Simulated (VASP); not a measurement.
# Bi2S2O (P4/nmm) in VASP: single point with r2SCAN

Aim: the single point of Bi2S2O with r2SCAN.

Everything below comes from runs of VASP 6.6.1. Logs are shortened: lines on timing, memory, paths and dates and some standing lists are left out, and cuts for length are marked.

### 1 The cell of the first run

Symmetry: P4/nmm, No. 129, tetragonal system. The conventional cell has a = 3.990 Å, b = 3.990 Å, c = 14.685 Å, α = 90.00°, β = 90.00°, γ = 90.00°. Within 3.3 Å of Bi (site symmetry 4mm) lie 5 S at 2.52 to 2.85 Å. Within 3.2 Å of Bi (site symmetry 4mm) lie 4 O at 2.35 Å and 4 S at 3.17 Å. S (site symmetry 4mm) has 5 Bi at 2.85 to 3.84 Å and 8 S at 3.99 to 4.08 Å within 4.1 Å. Within 3.4 Å of S (site symmetry 4mm) lie 5 Bi at 2.52 to 3.17 Å and 4 O at 3.35 Å. O (site symmetry -4m2) has 4 Bi at 2.35 Å and 4 O at 2.82 Å within 3.1 Å.

### 2 Single point, r2SCAN (23.38 Å³/atom)

The input, POSCAR:

```
Bi2S2O
1.0
    3.9899597851      0.0000000000      0.0000000000
    0.0000000000      3.9899597851      0.0000000000
    0.0000000000      0.0000000000     14.6850778440
Bi S O
4 4 2
Direct
    0.0000000000      0.5000000000      0.8543752604
    0.5000000000      0.0000000000      0.1456247396
    0.5000000000      0.0000000000      0.5850402192
    0.0000000000      0.5000000000      0.4149597808
    0.5000000000      0.0000000000      0.8838233866
    0.0000000000      0.5000000000      0.1161766134
    0.0000000000      0.5000000000      0.6829124175
    0.5000000000      0.0000000000      0.3170875825
    0.0000000000      0.0000000000      0.5000000000
    0.5000000000      0.5000000000      0.5000000000
```

The input, INCAR.step1:

```
PREC = Accurate
ENCUT = 520
ISMEAR = 0
SIGMA = 0.02
LREAL = False
LASPH = True
NELM = 100
NBANDS = 59
GGA = PE
ALGO = Normal
EDIFF = 1E-4
LWAVE = True
LCHARG = False
```

The input, INCAR.step2:

```
PREC = Accurate
ENCUT = 520
EDIFF = 1E-7
ISMEAR = 0
SIGMA = 0.02
LREAL = False
LASPH = True
NELM = 100
ALGO = Normal
ISIF = 2
LWAVE = False
LCHARG = False
METAGGA = R2SCAN
LMIXTAU = True
NBANDS = 59
ISTART = 1
```

The input, KPOINTS:

```
Automatic mesh
0
Gamma
  8 8 2
```

Potentials or basis: VASP PAW PBE potentials, release 64 (Bi_d, S, O).

Run with:

```console
cat potpaw_PBE.64/Bi_d/POTCAR potpaw_PBE.64/S/POTCAR potpaw_PBE.64/O/POTCAR > POTCAR
cp INCAR.step1 INCAR
mpirun -np 1 vasp_std > vasp.out
cp INCAR.step2 INCAR
mpirun -np 1 vasp_std > vasp.out
```

OUTCAR:

```text
PREC = Accurate
   ENCUT = 520
   EDIFF = 1E-7
   ISMEAR = 0
   LREAL = False
   LASPH = True
   NELM = 100
   ISIF = 2
   METAGGA = R2SCAN
   ISTART = 1

 ion  position               nearest neighbor table
   1  0.000  0.500  0.854-   7 2.52   5 2.85   5 2.85   5 2.85   5 2.85
   2  0.500  0.000  0.146-   8 2.52   6 2.85   6 2.85   6 2.85   6 2.85
   3  0.500  0.000  0.585-   9 2.35  10 2.35  10 2.35   9 2.35   7 3.17   7 3.17   7 3.17   7 3.17
                             4 3.77   4 3.77   4 3.77   4 3.77
   4  0.000  0.500  0.415-   9 2.35  10 2.35   9 2.35  10 2.35   8 3.17   8 3.17   8 3.17   8 3.17
                             3 3.77   3 3.77   3 3.77   3 3.77
   5  0.500  0.000  0.884-   1 2.85   1 2.85   1 2.85   1 2.85
   6  0.000  0.500  0.116-   2 2.85   2 2.85   2 2.85   2 2.85
   7  0.000  0.500  0.683-   1 2.52   3 3.17   3 3.17   3 3.17   3 3.17
   8  0.500  0.000  0.317-   2 2.52   4 3.17   4 3.17   4 3.17   4 3.17
   9  0.000  0.000  0.500-   3 2.35   4 2.35   4 2.35   3 2.35
  10  0.500  0.500  0.500-   3 2.35   4 2.35   3 2.35   4 2.35

  LATTYP: Found a simple tetragonal cell.
 ALAT       =     3.9899597851
 C/A-ratio  =     3.6805077331

  Lattice vectors:

 A1 = (   3.9899597851,   0.0000000000,   0.0000000000)
 A2 = (   0.0000000000,   3.9899597851,   0.0000000000)
 A3 = (   0.0000000000,   0.0000000000,  14.6850778440)

Analysis of symmetry for initial positions (statically):
=====================================================================
 Subroutine PRICEL returns:
 Original cell was already a primitive cell.

 Routine SETGRP: Setting up the symmetry group for a
 simple tetragonal supercell.

 Subroutine GETGRP returns: Found 16 space group operations
 (whereof  8 operations were pure point group operations)
 out of a pool of 16 trial point group operations.

The static configuration has the point symmetry D_2d.
 The point group associated with its full space group is D_4h.

Analysis of symmetry for dynamics (positions and initial velocities):
=====================================================================
 Subroutine PRICEL returns:
 Original cell was already a primitive cell.

 Routine SETGRP: Setting up the symmetry group for a
 simple tetragonal supercell.

 Subroutine GETGRP returns: Found 16 space group operations
 (whereof  8 operations were pure point group operations)
 out of a pool of 16 trial point group operations.

The dynamic configuration has the point symmetry D_2d.
[... 125 lines left out ...]
   TEBEG  =    0.0;   TEEND  =   0.0 temperature during run
   PSTRESS=    0.0 pullay stress
   NELECT =      96.0000    total number of electrons
   NUPDOWN=      -1.0000    fix difference up-down
   EMIN   =  10.00;   EMAX   =-10.00  energy-range for DOS
   EFERMI =   0.00;   METHOD = LEGACY
   ISMEAR =     0;   SIGMA  =   0.02  broadening in eV -4-tet -1-fermi 0-gaus
   EFERMI_NEDOS =   21; number of points for ismear=-14 and -15
   IALGO  =     38    algorithm
   IMIX   =      4    mixing-type and parameters
     AMIX     =   0.40;   BMIX     =  1.00
     AMIX_MAG =   1.60;   BMIX_MAG =  1.00
  volume/ion in A,a.u.               =      23.38       157.76
  Fermi-wavevector in a.u.,A,eV,Ry     =   1.216823  2.299462 20.145584  1.480659
  Thomas-Fermi vector in A             =   2.352164
   LORBIT       =      0    0 simple, 1 ext, 2 COOP (PROOUT), +10 PAW based schemes
   METAGGA = R2SCAN    functional components
   LHFCALC =     F    Hartree Fock is set to
   AEXX    =    0.0000 exact exchange contribution
   IVDW    =     0    specifies the selected vdW correction
   LEPSILON=     F    determine dielectric tensor
   LRPA    =     F    only Hartree local field effects (RPA)
 non-spin polarized calculation
 Gauss-broadening in eV      SIGMA  =   0.02
  energy-cutoff  :      520.00
  volume of cell :      233.78
 maximum number of plane-waves:      6358
 NGX is ok and might be reduce to    30
   NGX = 15   NGY = 15   NGZ = 55

 number of electron      96.0000036 magnetization

 Free energy of the ion-electron system (eV)
  ---------------------------------------------------
  ext. energy  EPLUGINS =         0.00000000
  ---------------------------------------------------
  free energy    TOTEN  =      -285.30424669 eV

  energy without entropy =     -285.30424669  energy(sigma->0) =     -285.30424669

 E-fermi :   5.1124     XC(G=0): -10.2139

 val. band max:        4.9551109510   @ k =   0.5000   0.0000   0.0000
 cond. band min:       6.1563041112   @ k =   0.5000   0.0000   0.0000
 fundamental gap:      1.2011931603
 Fermi energy:         5.1123828337

 k-point     1 :       0.0000    0.0000    0.0000
  band No.  band energies     occupation
      1     -18.7518      2.00000
      2     -18.6812      2.00000
      3     -18.6811      2.00000
      4     -18.6413      2.00000
      5     -18.6412      2.00000
      6     -18.6357      2.00000
[... 1477 lines left out ...]
     58       9.6209      0.00000
     59      10.3345      0.00000

 [... further k-points ...]

------------------------ aborting loop because EDIFF is reached ----------------------------------------

  FORCE on cell =-STRESS in cart. coord.  units (eV):
  Direction    XX          YY          ZZ          XY          YZ          ZX
  --------------------------------------------------------------------------------------
  -------------------------------------------------------------------------------------
  Total       -3.3429901     -3.3429901     -3.3715306      0.0000000      0.0000000      0.0000000
  in kB      -22.9103848    -22.9103848    -23.1059802      0.0000000      0.0000000      0.0000000
  external PRESSURE =     -22.9755832 kB  Pullay stress =       0.0000000 kB

 VOLUME and BASIS-vectors are now :
 -----------------------------------------------------------------------------
  energy-cutoff  :      520.00
  volume of cell :      233.78
      direct lattice vectors                 reciprocal lattice vectors
     3.989959785  0.000000000  0.000000000     0.250629092  0.000000000  0.000000000
     0.000000000  3.989959785  0.000000000     0.000000000  0.250629092  0.000000000
     0.000000000  0.000000000 14.685077844     0.000000000  0.000000000  0.068096336

 POSITION                                       TOTAL-FORCE (eV/Angst)
 -----------------------------------------------------------------------------------
      0.00000      1.99498     12.54657        -0.000000      0.000000      0.004233
      1.99498      0.00000      2.13851         0.000000     -0.000000     -0.004233
      1.99498      0.00000      8.59136         0.000000      0.000000      0.089146
      0.00000      1.99498      6.09372        -0.000000      0.000000     -0.089146
      1.99498      0.00000     12.97902        -0.000000      0.000000      0.002420
      0.00000      1.99498      1.70606         0.000000     -0.000000     -0.002420
      0.00000      1.99498     10.02862        -0.000000     -0.000000     -0.004617
      1.99498      0.00000      4.65646        -0.000000      0.000000      0.004617
      0.00000      0.00000      7.34254        -0.000000      0.000000      0.000000
      1.99498      1.99498      7.34254        -0.000000     -0.000000      0.000000
 -----------------------------------------------------------------------------------
    total drift:                                0.000000      0.000000      0.000000

  FREE ENERGIE OF THE ION-ELECTRON SYSTEM (eV)
  ---------------------------------------------------
  free  energy   TOTEN  =      -285.3042466856 eV

  energy  without entropy=     -285.3042466856  energy(sigma->0) =     -285.30424669
```

OUTCAR.step1:

```text
PREC = Accurate
   ENCUT = 520
   ISMEAR = 0
   LREAL = False
   LASPH = True
[... 1745 lines left out ...]
      0.00000      1.99498     10.02862        -0.000000     -0.000000     -0.135267
      1.99498      0.00000      4.65646         0.000000      0.000000      0.135267
      0.00000      0.00000      7.34254         0.000000      0.000000      0.000000
      1.99498      1.99498      7.34254         0.000000     -0.000000      0.000000
 -----------------------------------------------------------------------------------
    total drift:                                0.000000      0.000000      0.000000

  FREE ENERGIE OF THE ION-ELECTRON SYSTEM (eV)
  ---------------------------------------------------
  free  energy   TOTEN  =       -48.5263975892 eV

  energy  without entropy=      -48.5263975892  energy(sigma->0) =      -48.52639759
```

OSZICAR.step1:

```text
N       E                     dE             d eps       ncg     rms          rms(c)
DAV:   1     0.116490190059E+04    0.11649E+04   -0.46022E+04  3572   0.180E+03
DAV:   2     0.147198049169E+03   -0.10177E+04   -0.98249E+03  3596   0.493E+02
DAV:   3    -0.400619324531E+02   -0.18726E+03   -0.17683E+03  4285   0.215E+02
DAV:   4    -0.539957233424E+02   -0.13934E+02   -0.13600E+02  4136   0.571E+01
DAV:   5    -0.546645878278E+02   -0.66886E+00   -0.66579E+00  4659   0.127E+01    0.151E+01
DAV:   6    -0.485445877163E+02    0.61200E+01   -0.22281E+01  5420   0.322E+01    0.799E+00
DAV:   7    -0.484919856683E+02    0.52602E-01   -0.40910E+00  3985   0.862E+00    0.553E+00
DAV:   8    -0.485607139848E+02   -0.68728E-01   -0.13501E+00  4552   0.449E+00    0.204E+00
DAV:   9    -0.485235699767E+02    0.37144E-01   -0.17050E-01  5079   0.240E+00    0.481E-01
DAV:  10    -0.485256782637E+02   -0.21083E-02   -0.42749E-02  4149   0.970E-01    0.177E-01
DAV:  11    -0.485261823330E+02   -0.50407E-03   -0.42775E-03  4967   0.274E-01    0.104E-01
DAV:  12    -0.485263857994E+02   -0.20347E-03   -0.73111E-04  3692   0.124E-01    0.306E-02
DAV:  13    -0.485263975892E+02   -0.11790E-04   -0.67323E-05  2285   0.535E-02
   1 F= -.48526398E+02 E0= -.48526398E+02  d E =-.535061E-19
```

Wall time 33 min (1 thread of Intel Xeon Platinum 8259CL at 2.50GHz (Skylake/Cascade Lake), shared host); peak memory 0.55 GiB.

Results:

| Property | Result |
| --- | --- |
| Free energy | -285.3042 eV |
| Pressure | -2.3 GPa |
| Largest force | 0.089 eV/Å |
| Band gap on the k mesh | 1.20 eV |

Forces in eV/Å, atoms in the order of the input:
```
Bi   0.000  0.000  0.004
Bi   0.000  0.000 -0.004
Bi   0.000  0.000  0.089
Bi   0.000  0.000 -0.089
S    0.000  0.000  0.002
S    0.000  0.000 -0.002
S    0.000  0.000 -0.005
S    0.000  0.000  0.005
O    0.000  0.000  0.000
O    0.000  0.000  0.000
```

Levels at points of the mesh, in eV from the valence-band top:
```
           k point  band 45  band 46  band 47  band 48  band 49  band 50  band 51  band 52
(0.00, 0.00, 0.00)    -1.22    -1.12    -0.95    -0.95     1.51     2.30     4.09     4.16
(0.50, 0.00, 0.00)    -0.67    -0.67     0.00     0.00     1.20     1.20     1.68     1.68
(0.50, 0.50, 0.00)    -1.70    -1.70    -1.29    -1.29     2.99     2.99     3.97     3.97
(0.00, 0.00, 0.50)    -1.27    -0.99    -0.94    -0.94     1.58     2.34     4.12     4.19
(0.50, 0.00, 0.50)    -0.69    -0.69     0.00     0.00     1.21     1.21     1.68     1.68
(0.50, 0.50, 0.50)    -1.72    -1.72    -1.22    -1.22     3.09     3.09     3.84     3.84
```

Caveat: the PAW data sets were made with another functional, which shifts forces and pressure a little; spin-orbit coupling is left out, which moves the levels of the heavy elements. A k mesh can miss the band edges.
